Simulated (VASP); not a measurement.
# Lattice of CaCo2As2 across functionals and dispersion corrections, part 4 of 7

Which functional gives the lattice of CaCo2As2 as experiment finds it, and is a dearer one worth its cost? The start is a computed cell from the Materials Project.

VASP 6.6.1, plane waves and PAW; the level of theory is named at each step.

So far. Step 6 (Magnetic order: antiferromagnetic, q = (1/2, 0, 0)): The energy lies +10.0 meV an atom from the first pattern. The moments fall under 0.1 μB, and the mesh shows no gap. Step 7 (The orders side by side): The session goes on in the lowest magnetic state found: ferromagnetic. The next one lies 0.8 meV an atom higher. Differences this small don't decide the order on unrelaxed cells.

## Step 8: Relaxation with LDA

This step: LDA, spin-polarised from a ferromagnetic start; plane waves and PAW (Ca_sv, Co, As) (VASP 6.6.1).

System of this step: CaCo2As2. It takes space group I4/mmm (No. 139, tetragonal). Conventional cell: a = 4.009 Å, b = 4.009 Å, c = 10.094 Å, α = 90.00°, β = 90.00°, γ = 90.00°. Nearest to Ca lie 10 As at 3.15 to 3.67 Å and 8 Co at 3.22 Å. Co has 4 As at 2.31 Å and 4 Co at 2.83 Å and 4 Ca at 3.22 Å nearest. Nearest to As lie 4 Co at 2.31 Å and 5 As at 2.76 to 3.64 Å and 5 Ca at 3.15 to 3.67 Å. Farther neighbours are not listed.

Properties are meant for the cell that this level of theory prefers, so cell and atoms are relaxed first (ISIF = 3) until forces and stress are small; EDIFFG sets the threshold.

Contents of INCAR:

```
SYSTEM = CaCo2As2
PREC = Accurate
ENCUT = 520
EDIFF = 1E-06
NELM = 100
ISMEAR = -1
SIGMA = 0.05
LREAL = .FALSE.
ALGO = Normal
GGA = CA
NBANDS = 28
ISPIN = 2
MAGMOM = 0.01 0.58 0.58 0.01 0.01
LASPH = .TRUE.
LMAXMIX = 4
LORBIT = 11
LWAVE = .FALSE.
LCHARG = .FALSE.
KPAR = 8
IBRION = 2
NSW = 60
ISIF = 3
EDIFFG = -0.01
```

Contents of POSCAR:

```
CaCo2As2
1.0
   -2.0043614094      2.0043614094      5.0470084001
    2.0043614094     -2.0043614094      5.0470084001
    2.0043614094      2.0043614094     -5.0470084001
Ca Co As
1 2 2
Direct
    0.0000000000      0.0000000000      0.0000000000
    0.7500000000      0.2500000000      0.5000000000
    0.2500000000      0.7500000000      0.5000000000
    0.3634838400      0.3634838400      0.0000000000
    0.6365161600      0.6365161600      0.0000000000
```

Contents of KPOINTS:

```
Automatic mesh
0
Gamma
8 8 8
0 0 0
```

The projector-augmented-wave data sets are Ca_sv, Co and As (PBE family, release 64).

Command:

```bash
$ mpirun -np 8 vasp_std
```

Output:

```text
[... set-up lines as in an earlier step ...]
 entering main loop
       N       E                     dE             d eps       ncg     rms          rms(c)
DAV:   1     0.281720536886E+03    0.28172E+03   -0.16789E+04  6608   0.142E+03
DAV:   2    -0.164354676670E+02   -0.29816E+03   -0.28771E+03  6668   0.340E+02
DAV:   3    -0.346831914039E+02   -0.18248E+02   -0.17651E+02  7920   0.962E+01
DAV:   4    -0.356549101574E+02   -0.97172E+00   -0.95842E+00 11608   0.184E+01
DAV:   5    -0.356731752255E+02   -0.18265E-01   -0.18232E-01  8692   0.214E+00    0.182E+01
DAV:   6    -0.460364009404E+02   -0.10363E+02   -0.93712E+01  8812   0.111E+02    0.304E+01
DAV:   7    -0.327376938480E+02    0.13299E+02   -0.32991E+01  8216   0.847E+01    0.418E+00
DAV:   8    -0.329180592267E+02   -0.18037E+00   -0.48973E+00  9980   0.134E+01    0.316E+00
DAV:   9    -0.328506879851E+02    0.67371E-01   -0.41814E-01 10384   0.700E+00    0.918E-01
DAV:  10    -0.328585213449E+02   -0.78334E-02   -0.29178E-02 10088   0.131E+00    0.391E-01
DAV:  11    -0.328600193787E+02   -0.14980E-02   -0.52574E-03 10376   0.717E-01    0.166E-01
DAV:  12    -0.328600470417E+02   -0.27663E-04   -0.68715E-04  9524   0.205E-01    0.736E-02
DAV:  13    -0.328600847031E+02   -0.37661E-04   -0.14014E-04  9116   0.127E-01    0.259E-02
DAV:  14    -0.328600861653E+02   -0.14622E-05   -0.13276E-05  8304   0.258E-02    0.120E-02
DAV:  15    -0.328600857637E+02    0.40153E-06   -0.29423E-06  6140   0.192E-02
   1 F= -.32860086E+02 E0= -.32846797E+02  d E =-.328601E+02  mag=     1.2156
 curvature:   0.00 expect dE= 0.000E+00 dE for cont linesearch  0.000E+00
 trial: gam= 0.00000 g(F)=  0.161E-03 g(S)=  0.256E+00 ort = 0.000E+00 (trialstep = 0.100E+01)
 search vector abs. value=  0.256E+00
 bond charge predicted
       N       E                     dE             d eps       ncg     rms          rms(c)
DAV:   1    -0.361088236126E+02   -0.32487E+01   -0.48556E+01  7412   0.763E+01    0.159E+01
DAV:   2    -0.426082475939E+02   -0.64994E+01   -0.65664E+01  8792   0.103E+02    0.240E+01
DAV:   3    -0.327866788465E+02    0.98216E+01   -0.28896E+01  8080   0.820E+01    0.327E+00
DAV:   4    -0.329539052216E+02   -0.16723E+00   -0.35880E+00  8584   0.969E+00    0.296E+00
DAV:   5    -0.328770439299E+02    0.76861E-01   -0.45994E-01 11468   0.729E+00    0.107E+00
DAV:   6    -0.328814217057E+02   -0.43778E-02   -0.21595E-02  8712   0.974E-01    0.635E-01
DAV:   7    -0.328834350230E+02   -0.20133E-02   -0.64180E-03 12384   0.497E-01    0.440E-01
DAV:   8    -0.328841333107E+02   -0.69829E-03   -0.17864E-03 11516   0.347E-01    0.140E-01
DAV:   9    -0.328842172348E+02   -0.83924E-04   -0.38219E-04 10820   0.167E-01    0.375E-02
DAV:  10    -0.328842187483E+02   -0.15135E-05   -0.31999E-05  9228   0.445E-02    0.276E-02
DAV:  11    -0.328842180608E+02    0.68752E-06   -0.63637E-06  8636   0.278E-02
   2 F= -.32884218E+02 E0= -.32870124E+02  d E =-.241323E-01  mag=     1.0266
[... from here on, the cycles between the ionic steps are left out ...]
   3 F= -.32934573E+02 E0= -.32921033E+02  d E =-.744876E-01  mag=     1.1152
   4 F= -.32948886E+02 E0= -.32935275E+02  d E =-.143125E-01  mag=     1.0880
   5 F= -.32953683E+02 E0= -.32939729E+02  d E =-.191096E-01  mag=     1.0442
   6 F= -.32953681E+02 E0= -.32939709E+02  d E =-.191075E-01  mag=     1.0422
   7 F= -.32953941E+02 E0= -.32939977E+02  d E =-.260086E-03  mag=     1.0322
   8 F= -.32954060E+02 E0= -.32940107E+02  d E =-.379158E-03  mag=     1.0193
   9 F= -.32954055E+02 E0= -.32940132E+02  d E =0.502140E-05  mag=     1.0198
 trial-energy change:    0.000005  1 .order    0.000010   -0.000141    0.000161
 step:   0.6772(harm=  0.6458)  dis= 0.00001  next Energy=   -32.954095 (dE=-0.353E-04)
 bond charge predicted
       N       E                     dE             d eps       ncg     rms          rms(c)
DAV:   1    -0.329547969889E+02   -0.74159E-03   -0.10492E-02  7168   0.113E+00    0.220E-01
DAV:   2    -0.329563007141E+02   -0.15037E-02   -0.14431E-02  8792   0.156E+00    0.370E-01
DAV:   3    -0.329541308134E+02    0.21699E-02   -0.68931E-03  8600   0.112E+00    0.484E-02
DAV:   4    -0.329541074912E+02    0.23322E-04   -0.35973E-04  9496   0.104E-01    0.271E-02
DAV:   5    -0.329541011496E+02    0.63416E-05   -0.18327E-05  9780   0.461E-02    0.123E-02
DAV:   6    -0.329541002745E+02    0.87504E-06   -0.24082E-06  6548   0.136E-02
  10 F= -.32954100E+02 E0= -.32940160E+02  d E =-.402684E-04  mag=     1.0196
 curvature:  -0.41 expect dE=-0.139E-04 dE for cont linesearch -0.973E-05
 trial: gam= 0.00000 g(F)=  0.797E-05 g(S)=  0.263E-04 ort =-0.556E-04 (trialstep = 0.124E+01)
 search vector abs. value=  0.343E-04
 reached required accuracy - stopping structural energy minimisation
```

Elapsed: 9.5 min, on 8 MPI ranks of Intel Xeon Platinum 8375C at 2.90GHz (Ice Lake), shared host; peak memory 3.7 GiB; 76 min of CPU time.

OUTCAR, selected parts (step 8):

```text
   k-points           NKPTS =     59   k-points in BZ     NKDIM =     59   number of bands    NBANDS=     28

   ENCUT  =  520.0 eV  38.22 Ry    6.18 a.u.  10.76 10.76 10.76*2*pi/ulx,y,z

   NELECT =      38.0000    total number of electrons

 E-fermi :   7.5715

 spin component 1
 k-point     1 :       0.0000    0.0000    0.0000
  band No.  band energies     occupation
    ...
     15       6.0527      1.00000
     16       6.4474      1.00000
     17       6.5576      1.00000
     18       6.5576      1.00000
     19       6.8960      1.00000
     20       8.0348      0.00009
     21       8.9922      0.00000
     22       8.9922      0.00000
     23      10.5827      0.00000
     24      11.3372      0.00000
    ...

 k-point     2 :       0.1250    0.0000   -0.0000
  band No.  band energies     occupation
    ...
     15       6.0612      1.00000
     16       6.3586      1.00000
     17       6.3696      1.00000
     18       6.4515      1.00000
     19       7.1400      0.99982
     20       7.6664      0.13037
     21       8.7822      0.00000
     22       9.2812      0.00000
     23      11.0785      0.00000
     24      11.4575      0.00000
    ...

  Total       -0.0249529     -0.0249529     -0.0384706      0.0000000      0.0000000     -0.0000000
  in kB       -0.5226089     -0.5226089     -0.8057209      0.0000000      0.0000000     -0.0000000
  external PRESSURE =      -0.6169796 kB  Pullay stress =       0.0000000 kB

 POSITION                                       TOTAL-FORCE (eV/Angst)
 -----------------------------------------------------------------------------------
      0.00000      0.00000      0.00000         0.000000      0.000000      0.000000
     -0.00000      1.95160      2.51062         0.000000      0.000000      0.000000
      1.95160     -0.00000      2.51062         0.000000      0.000000      0.000000
      0.00000      0.00000      3.68807        -0.000000     -0.000000     -0.009087
      0.00000      0.00000      6.35443         0.000000      0.000000      0.009087
 -----------------------------------------------------------------------------------
    total drift:                                0.000000     -0.000000      0.000000

  FREE ENERGIE OF THE ION-ELECTRON SYSTEM (eV)
  ---------------------------------------------------
  free  energy   TOTEN  =       -32.9541002745 eV

  energy  without entropy=      -32.9262205262  energy(sigma->0) =      -32.94016040

 reached required accuracy - stopping structural energy minimisation

 magnetization (x)
# of ion       s       p       d       tot
------------------------------------------
    1       -0.001   0.001   0.008   0.008
    2        0.007   0.001   0.483   0.491
    3        0.007   0.001   0.483   0.491
    4        0.002   0.006  -0.002   0.006
    5        0.002   0.006  -0.002   0.006
--------------------------------------------------
tot          0.016   0.016   0.969   1.000

[... 4 parts as in an earlier step ...]

[... 16 further parts left out ...]
```

CONTCAR:

```
CaCo2As2
   1.00000000000000
    -1.9516043183803318    1.9516043183803318    5.0212469195175506
     1.9516043183803318   -1.9516043183803318    5.0212469195175506
     1.9516043183803318    1.9516043183803318   -5.0212469195175506
  Ca              Co              As
     1     2     2
Direct
     0.0000000000000000    0.0000000000000000    0.0000000000000000
     0.7500000000000000    0.2500000000000000    0.5000000000000000
     0.2500000000000000    0.7500000000000000    0.5000000000000000
     0.3672461412783421    0.3672461412783421    0.0000000000000000
     0.6327538587216579    0.6327538587216579    0.0000000000000000
```

The magnetic order is the lowest of the few collinear ones that converged above; longer or canted patterns were not tried. The run keeps the 16 symmetry operations of its start, so it cannot find a distortion of lower symmetry.

The steps of the relaxation:

```
step  energy less that of the first step (eV)  largest force (eV/Å)  pressure (GPa)  volume (Å³)
   1                                   0.0000                0.0408           -5.76        81.10
   2                                  -0.0241                0.9115            5.75        74.44
   3                                  -0.0745                0.4499            0.06        77.32
   4                                  -0.0888                0.2215           -0.01        76.87
   5                                  -0.0936                0.0118           -0.01        76.44
   6                                  -0.0936                0.0210            0.01        76.43
   7                                  -0.0939                0.0110            0.06        76.42
   8                                  -0.0940                0.0016            0.12        76.41
   9                                  -0.0940                0.0204           -0.14        76.59
  10                                  -0.0940                0.0091           -0.06        76.50
```

```
conventional cell, symmetrised  before   after  change
                         a (Å)   4.009   3.903  -2.6 %
                         b (Å)   4.009   3.903  -2.6 %
                         c (Å)  10.094  10.042  -0.5 %
              volume (Å³/atom)   16.22   15.30  -5.7 %
```

The atoms that moved most (Å, as changes of fractional coordinates times the final cell):

```
atom     dx     dy      dz  length
 As4  0.000  0.000   0.038   0.038
 As5  0.000  0.000  -0.038   0.038
```

Final coordinates:

```cif
data_structure
_symmetry_space_group_name_H-M 'P 1'
_symmetry_Int_Tables_number 1
_cell_length_a 5.7298
_cell_length_b 5.7298
_cell_length_c 5.7298
_cell_angle_alpha 140.172
_cell_angle_beta 140.172
_cell_angle_gamma 57.592
_cell_volume 76.50
loop_
_atom_site_label
_atom_site_type_symbol
_atom_site_fract_x
_atom_site_fract_y
_atom_site_fract_z
_atom_site_occupancy
Ca1 Ca 0.00000 0.00000 0.00000 1
Co2 Co 0.75000 0.25000 0.50000 1
Co3 Co 0.25000 0.75000 0.50000 1
As4 As 0.36725 0.36725 0.00000 1
As5 As 0.63275 0.63275 0.00000 1
```

Numbers from this step:

```yaml
electrons: 38
bands: 28
irreducible_k_points: 59
symmetry_operations: 16
free_energy_toten: -32.95 eV
energy_at_zero_smearing: -32.94 eV
fermi_energy: 7.572 eV
pressure: -0.06170 GPa
moment_of_the_cell_from_the_last_line_of_the_log: 1.020 μB
scf_cycles_over_all_ionic_steps: 83
```

Spin moment in the PAW sphere by atom:

```
atom  spin moment in the PAW sphere (μB)
 Ca1                               0.008
 Co2                               0.491
 Co3                               0.491
 As4                               0.006
 As5                               0.006
```

It ends with a largest force of 0.009 eV/Å and a pressure of -0.06 GPa. The conventional cell has a = 3.903 and c = 10.042 Å. The largest moment is 0.49 μB.

(Continued in part 5 of 7.)

[Lines on the potential files, build, host, timing and source positions are cut from VASP's logs without a mark.]

[Logs are printed without paths, hosts, clocks, repeated set-up lines and the standing remarks that a program may print on its own settings, such as how far it seeks lower states.]

[Hosts, paths, dates, database ids (printed as entryN), source tags and the programs' standing remarks are cut or masked in the printed files.]

[A measured line is paired with the nearest computed mode of its activity, which favours agreement.]

[In band tables of VASP the shares of atoms and orbitals are scaled to a sum of 1 inside the atoms' spheres.]
